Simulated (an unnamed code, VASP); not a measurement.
# Cross-check of GaH3O3 (R-3) between VASP and the unnamed code, part 2 of 3

Aim: how closely do two programs agree when they are given the same cell, functional and k mesh? Of the first pair: The structure shown is the start of the unnamed-code relaxation below; VASP solves that cell, so the two are compared at the walk's first step.

VASP 6.6.1 and the unnamed code.

So far: Set-up; the unnamed code: relaxation, PBEsol.

### 3. VASP: single point, PBEsol, start cell, pair 1

Level of this step: PBEsol; plane waves and PAW (Ga_d, H, O) (VASP).

The same cell, functional, mesh and smearing now go to VASP, with its own data sets.

Lines of VASP's logs that name or quote its potential files are left out.

The input, INCAR:

```
SYSTEM = GaH3O3
PREC = Accurate
ENCUT = 520
EDIFF = 1E-06
NELM = 120
ISMEAR = -1
SIGMA = 0.01
LREAL = .FALSE.
ALGO = Normal
GGA = PS
NBANDS = 88
LORBIT = 11
LWAVE = .FALSE.
LCHARG = .FALSE.
ISIF = 2
LASPH = .TRUE.
GGA_COMPAT = .FALSE.
EFERMI = MIDGAP
KPAR = 4
```

The input, POSCAR:

```
GaH3O3
1.0
    5.2816120000      3.0493400000      2.1286060000
   -5.2816120000      3.0493400000      2.1286060000
    0.0000000000     -6.0986810000      2.1286060000
Ga H O
4 12 12
Direct
    0.4999998434      0.9999998434      0.9999998434
    0.4999998707      0.4999998707      0.4999997887
    0.9999998981      0.4999998981      0.9999997341
    0.9999998707      0.9999998707      0.4999997887
    0.1838811946      0.7319072518      0.5494705070
    0.9572760477      0.6560485058      0.6994289575
    0.0427238504      0.3439513923      0.3005707766
    0.8161185468      0.2680924896      0.4505290705
    0.2680924831      0.4505292089      0.8161184149
    0.3439514268      0.3005707316      0.0427238609
    0.6560484713      0.6994291664      0.9572758732
    0.7319072583      0.5494705326      0.1838811626
    0.6994290784      0.9572761145      0.6560483181
    0.5494705806      0.1838812492      0.7319071237
    0.4505291608      0.8161184923      0.2680924538
    0.3005708197      0.0427237836      0.3439514160
    0.1808369149      0.8598667263      0.6844841108
    0.8242713902      0.5148874370      0.6924181767
    0.1757285078      0.4851124611      0.3075815574
    0.8191628265      0.1401330152      0.3155154667
    0.1401330550      0.3155154951      0.8191627583
    0.4851124570      0.3075816198      0.1757284495
    0.5148874411      0.6924182783      0.8242712846
    0.8598666864      0.6844842464      0.1808368192
    0.6924182837      0.8242713997      0.5148873206
    0.6844842449      0.1808368736      0.8598666334
    0.3155154965      0.8191628678      0.1401329441
    0.3075816144      0.1757284984      0.4851124135
```

The input, KPOINTS:

```
Automatic mesh
0
Gamma
5 5 5
0 0 0
```

The projector-augmented-wave data sets are Ga_d, H and O (PBE family, release 64).

Command:

```bash
$ mpirun -np 4 vasp_std
```

Numbers of over 12 decimals in the logs are rounded to 6 here.

The log of the run:

```text
[banner, memory and clock lines left out]
running    4 mpi-ranks, on    1 nodes
 distrk:  each k-point on    1 cores,    4 groups
 distr:  one band on    1 cores,    1 groups

 POSCAR found type information on POSCAR GaH O
 POSCAR found :  3 types and      28 ions
|                                                                             |
|               ----> ADVICE to this user running VASP <----                  |
|                                                                             |
|     You have a (more or less) 'large supercell' and for larger cells it     |
|     might be more efficient to use real-space projection operators.         |
|     Therefore, try LREAL= Auto in the INCAR file.                           |
|     Mind: For very accurate calculation, you might also keep the            |
|     reciprocal projection scheme (i.e. LREAL=.FALSE.).                      |
|                                                                             |

|                                                                             |
|               ----> ADVICE to this user running VASP <----                  |
|                                                                             |
|     You enforced a specific xc type in the INCAR file but a different       |
|     [... a line on the potential file left out ...]
|     I HOPE YOU KNOW WHAT YOU ARE DOING!                                     |
|                                                                             |

 LDA part: xc-table for (Slater+PW92), standard interpolation
 POSCAR, INCAR and KPOINTS ok, starting setup
 FFT: planning ... GRIDC
 FFT: planning ... GRID_SOFT
 FFT: planning ... GRID
 WAVECAR not read
 entering main loop
       N       E                     dE             d eps       ncg     rms          rms(c)
DAV:   1     0.202358328208E+04    0.20236E+04   -0.59363E+04  5040   0.235E+03
DAV:   2     0.334913039763E+03   -0.16887E+04   -0.15297E+04  4240   0.764E+02
DAV:   3    -0.126250621834E+03   -0.46116E+03   -0.44541E+03  4688   0.262E+02
DAV:   4    -0.167322822058E+03   -0.41072E+02   -0.40550E+02  5248   0.865E+01
DAV:   5    -0.168965049947E+03   -0.16422E+01   -0.16377E+01  5592   0.176E+01    0.228E+01
DAV:   6    -0.154611378851E+03    0.14354E+02   -0.46472E+01  6968   0.524E+01    0.749E+00
DAV:   7    -0.154719475645E+03   -0.10810E+00   -0.44861E+00  4616   0.794E+00    0.495E+00
DAV:   8    -0.154666647704E+03    0.52828E-01   -0.72146E-01  6368   0.545E+00    0.147E+00
DAV:   9    -0.154621978382E+03    0.44669E-01   -0.17020E-01  6272   0.307E+00    0.332E-01
DAV:  10    -0.154623805750E+03   -0.18274E-02   -0.22756E-02  4576   0.733E-01    0.901E-02
DAV:  11    -0.154625270998E+03   -0.14652E-02   -0.33001E-03  5592   0.452E-01    0.736E-02
DAV:  12    -0.154625325776E+03   -0.54778E-04   -0.35943E-04  4872   0.205E-01    0.457E-02
DAV:  13    -0.154625361165E+03   -0.35389E-04   -0.29069E-04  6032   0.123E-01    0.919E-03
DAV:  14    -0.154625377684E+03   -0.16519E-04   -0.45898E-05  4624   0.332E-02    0.631E-03
DAV:  15    -0.154625380232E+03   -0.25482E-05   -0.47541E-06  4408   0.137E-02    0.543E-03
DAV:  16    -0.154625380508E+03   -0.27614E-06   -0.24490E-06  3424   0.153E-02
   1 F= -.15462538E+03 E0= -.15462538E+03  d E =0.000000E+00
```

Hardware: 4 MPI ranks of Intel Xeon Platinum 8375C at 2.90GHz (Ice Lake), shared host.

Parts of OUTCAR (step 3):

```text
ion  position               nearest neighbor table
   1  0.500  1.000  1.000-  20 1.97  17 1.97  23 1.98  22 1.98  27 2.03  26 2.03
   2  0.500  0.500  0.500-  19 1.99  22 1.99  28 1.99  18 1.99  23 1.99  25 1.99
   3  1.000  0.500  1.000-  27 1.97  26 1.97  18 1.98  19 1.98  21 2.03  24 2.03
   4  1.000  1.000  0.500-  24 1.97  21 1.97  25 1.98  28 1.98  17 2.03  20 2.03
   5  0.184  0.732  0.549-  17 0.99
   6  0.957  0.656  0.699-  18 0.99
   7  0.043  0.344  0.301-  19 0.99
   8  0.816  0.268  0.451-  20 0.99
   9  0.268  0.451  0.816-  21 0.99
  10  0.344  0.301  0.043-  22 0.99
  11  0.656  0.699  0.957-  23 0.99
  12  0.732  0.549  0.184-  24 0.99
  13  0.699  0.957  0.656-  25 0.99
  14  0.549  0.184  0.732-  26 0.99
  15  0.451  0.816  0.268-  27 0.99
  16  0.301  0.043  0.344-  28 0.99
  17  0.181  0.860  0.684-   5 0.99   1 1.97   4 2.03
  18  0.824  0.515  0.692-   6 0.99   3 1.98   2 1.99
  19  0.176  0.485  0.308-   7 0.99   3 1.98   2 1.99
  20  0.819  0.140  0.316-   8 0.99   1 1.97   4 2.03
  21  0.140  0.316  0.819-   9 0.99   4 1.97   3 2.03
  22  0.485  0.308  0.176-  10 0.99   1 1.98   2 1.99
  23  0.515  0.692  0.824-  11 0.99   1 1.98   2 1.99
  24  0.860  0.684  0.181-  12 0.99   4 1.97   3 2.03
  25  0.692  0.824  0.515-  13 0.99   4 1.98   2 1.99
  26  0.684  0.181  0.860-  14 0.99   3 1.97   1 2.03
  27  0.316  0.819  0.140-  15 0.99   3 1.97   1 2.03
  28  0.308  0.176  0.485-  16 0.99   4 1.98   2 1.99

  LATTYP: Found a trigonal (rhomboedric) cell.
 ALAT       =     6.4594793477
 COS(alpha) =    -0.3371128292

 Subroutine GETGRP returns: Found  6 space group operations
 (whereof  6 operations were pure point group operations)

The static configuration has the point symmetry S_6 .

 Found     23 irreducible k-points:

   k-points           NKPTS =     23   k-points in BZ     NKDIM =     23   number of bands    NBANDS=     88

   dimension x,y,z NGX =    48 NGY =   48 NGZ =   48
   dimension x,y,z NGXF=    96 NGYF=   96 NGZF=   96

   ENCUT  =  520.0 eV  38.22 Ry    6.18 a.u.  12.01 12.01 12.01*2*pi/ulx,y,z

   NELECT =     136.0000    total number of electrons

 k-points in reciprocal lattice and weights: Automatic mesh
   0.00000000  0.00000000  0.00000000       0.008
   0.20000000 -0.00000000  0.00000000       0.048
   0.40000000 -0.00000000 -0.00000000       0.048
   0.20000000  0.20000000  0.00000000       0.048
   0.40000000  0.20000000  0.00000000       0.048
  -0.40000000  0.00000000 -0.20000000       0.048
  -0.40000000  0.20000000  0.00000000       0.048
   0.40000000  0.00000000 -0.20000000       0.048
  -0.20000000  0.20000000  0.00000000       0.048
[...]
0.40000000  0.40000000  0.40000000       0.016
  -0.40000000  0.40000000  0.40000000       0.048

 average (electrostatic) potential at core
       1 -66.1208       2 -66.0097       3 -66.1208       4 -66.1208       5 -35.4360
       6 -35.1279       7 -35.1279       8 -35.4359       9 -35.4359      10 -35.1279
      11 -35.1279      12 -35.4359      13 -35.1279      14 -35.4359      15 -35.4359
      16 -35.1279      17 -72.2647      18 -72.0615      19 -72.0615      20 -72.2647
      21 -72.2646      22 -72.0615      23 -72.0615      24 -72.2646      25 -72.0615
      26 -72.2646      27 -72.2647      28 -72.0615

 E-fermi :   3.2642

 k-point     1 :       0.0000    0.0000    0.0000
  band No.  band energies     occupation
    ...
     64       0.9231      2.00000
     65       0.9231      2.00000
     66       1.0425      2.00000
     67       1.1019      2.00000
     68       1.1019      2.00000
     69       5.3416      0.00000
     70       9.4630      0.00000
     71       9.5626      0.00000
     72       9.5626      0.00000
     73       9.7774      0.00000
    ...

 k-point     2 :       0.2000   -0.0000    0.0000
  band No.  band energies     occupation
    ...
     64       0.9005      2.00000
     65       0.9230      2.00000
     66       1.0126      2.00000
     67       1.0781      2.00000
     68       1.1284      2.00000
     69       5.8698      0.00000
     70       9.0646      0.00000
     71       9.3155      0.00000
     72       9.3571      0.00000
     73       9.5601      0.00000
    ...

 k-point     3 :       0.4000   -0.0000   -0.0000
  band No.  band energies     occupation
    ...
     64       0.8208      2.00000
     65       0.9460      2.00000
     66       0.9844      2.00000
     67       1.1566      2.00000
     68       1.1674      2.00000
     69       6.9648      0.00000
     70       8.0944      0.00000
     71       9.1656      0.00000
     72       9.3388      0.00000
     73       9.4000      0.00000
    ...

  Total        2.3873870      2.3873874      2.4861753     -0.0000002     -0.0000004      0.0000000
  in kB       18.5957839     18.5957866     19.3652630     -0.0000016     -0.0000030      0.0000000
  external PRESSURE =      18.8522779 kB  Pullay stress =       0.0000000 kB

  energy-cutoff  :      520.00
  volume of cell :      205.69
      direct lattice vectors                 reciprocal lattice vectors
     5.281612000  3.049340000  2.128606000     0.094668067  0.054656630  0.156597018
    -5.281612000  3.049340000  2.128606000    -0.094668067  0.054656630  0.156597018
     0.000000000 -6.098681000  2.128606000     0.000000000 -0.109313260  0.156596992

 POSITION                                       TOTAL-FORCE (eV/Angst)
 -----------------------------------------------------------------------------------
     -2.64081     -1.52467      5.32151         0.000000      0.000000      0.000000
      0.00000      0.00000      3.19291         0.000000      0.000000      0.000000
      2.64081     -1.52467      5.32151         0.000000      0.000000      0.000000
      0.00000      3.04934      5.32151         0.000000     -0.000000      0.000000
     -2.89446     -0.55849      3.11896         0.461992      0.304868     -0.382378
      1.59097      0.65398      4.92294        -0.039664      0.529008      0.408936
     -1.59097     -0.65398      1.46288         0.039664     -0.529008     -0.408936
      2.89446      0.55849      3.26686        -0.461992     -0.304868      0.382378
     -0.96356     -2.78592      3.26686        -0.033028      0.552530      0.382378
      0.22912      1.70481      1.46288        -0.477966      0.230154     -0.408936
     -0.22912     -1.70481      4.92294         0.477966     -0.230154      0.408936
      0.96356      2.78592      3.11896         0.033028     -0.552530     -0.382378
     -1.36185      1.05083      4.92294        -0.438302     -0.298854      0.408936
      1.93090     -2.22743      3.11896        -0.495019      0.247663     -0.382378
     -1.93090      2.22743      3.26686         0.495019     -0.247663      0.382378
      1.36185     -1.05083      1.46288         0.438302      0.298854     -0.408936
     -3.58637     -1.00099      3.67225        -0.384323     -0.349909      0.281016
      1.63405     -0.13929      4.32443         0.100448     -0.410463     -0.411980
     -1.63405      0.13929      2.06139        -0.100448      0.410463      0.411980
      3.58637      1.00099      2.71357         0.384323      0.349909     -0.281016
     -0.92630     -3.60639      2.71357         0.110869     -0.507788     -0.281016
      0.93765      1.34548      2.06139         0.405695     -0.118241      0.411980
     -0.93765     -1.34548      4.32443        -0.405695      0.118241     -0.411980
      0.92630      3.60639      3.67225        -0.110869      0.507788      0.281016
     -0.69640      1.48477      4.32443         0.305247      0.292222     -0.411980
      2.66007     -2.60539      3.67224         0.495192     -0.157879      0.281016
     -2.66007      2.60539      2.71357        -0.495192      0.157879     -0.281016
      0.69640     -1.48477      2.06139        -0.305247     -0.292222      0.411980
 -----------------------------------------------------------------------------------
    total drift:                                0.000023     -0.007544      0.011357

  FREE ENERGIE OF THE ION-ELECTRON SYSTEM (eV)
  ---------------------------------------------------
  free  energy   TOTEN  =      -154.6253805083 eV

  energy  without entropy=     -154.6253805083  energy(sigma->0) =     -154.62538051

 total charge
# of ion       s       p       d       tot
------------------------------------------
    1        0.650   0.725  10.253  11.627
    2        0.648   0.721  10.253  11.622
    3        0.650   0.725  10.253  11.627
    4        0.650   0.725  10.253  11.627
    5        0.582   0.127   0.000   0.709
    6        0.577   0.131   0.000   0.708
    7        0.577   0.131   0.000   0.708
    8        0.582   0.127   0.000   0.709
    9        0.582   0.127   0.000   0.709
   10        0.577   0.131   0.000   0.708
   11        0.577   0.131   0.000   0.708
   12        0.582   0.127   0.000   0.709
   13        0.577   0.131   0.000   0.708
   14        0.582   0.127   0.000   0.709
   15        0.582   0.127   0.000   0.709
   16        0.577   0.131   0.000   0.708
   17        1.551   3.584   0.000   5.135
   18        1.550   3.583   0.000   5.133
   19        1.550   3.583   0.000   5.133
   20        1.551   3.584   0.000   5.135
   21        1.551   3.584   0.000   5.135
   22        1.550   3.583   0.000   5.133
   23        1.550   3.583   0.000   5.133
   24        1.551   3.584   0.000   5.135
   25        1.550   3.583   0.000   5.133
   26        1.551   3.584   0.000   5.135
   27        1.551   3.584   0.000   5.135
   28        1.550   3.583   0.000   5.133
--------------------------------------------------
tot         28.160  47.449  41.011 116.620

[... 3 further parts left out ...]
```

The run ends at a pressure of 1.89 GPa, with forces up to 0.67 eV/Å.

### 4. Side by side

Known differences besides the potentials themselves: the cutoff is 420 eV in the unnamed code and 520 eV in VASP; the unnamed code makes its cores anew for this functional, VASP keeps those of its PBE data sets. Total energies have different zeros and are not compared.

Forces on 7 of the 28 atoms, those with the largest forces and the largest differences (eV/Å; atoms numbered as in POSCAR):

| atom | unnamed code x, y, z | VASP x, y, z |
| --- | --- | --- |
| H5 | 0.372, 0.249, -0.309 | 0.462, 0.305, -0.382 |
| H7 | 0.036, -0.429, -0.335 | 0.040, -0.529, -0.409 |
| H8 | -0.372, -0.249, 0.309 | -0.462, -0.305, 0.382 |
| H9 | -0.030, 0.447, 0.309 | -0.033, 0.553, 0.382 |
| H12 | 0.030, -0.447, -0.309 | 0.033, -0.553, -0.382 |
| H14 | -0.402, 0.197, -0.309 | -0.495, 0.248, -0.382 |
| H15 | 0.402, -0.197, 0.309 | 0.495, -0.248, 0.382 |

The forces differ by 58 meV/Å r.m.s., which is 17.2 % of the r.m.s. force of 0.338 eV/Å (both taken over all components).

### 5. The unnamed code: relaxation, PBEsol

This run makes the geometry at which the two programs are then compared. The cell compared in this pair holds 203.42 Å³, against 205.69 Å³ for the pair before.

The structure compared here is the end of the unnamed-code relaxation.

This is the run of step 2 again, met here at its other cell.

(Part 2 of 3 ends here.)

[Lines on the potential files, build, host, timing and source positions are cut from VASP's logs without a mark.]

[Logs are printed without paths, hosts, clocks, repeated set-up lines and the standing remarks that a program may print on its own settings, such as how far it seeks lower states.]

[Hosts, paths, dates, database ids (printed as entryN), source tags and the programs' standing remarks are cut or masked in the printed files.]

[VASP runs that did not converge can be left out without a line of their own.]
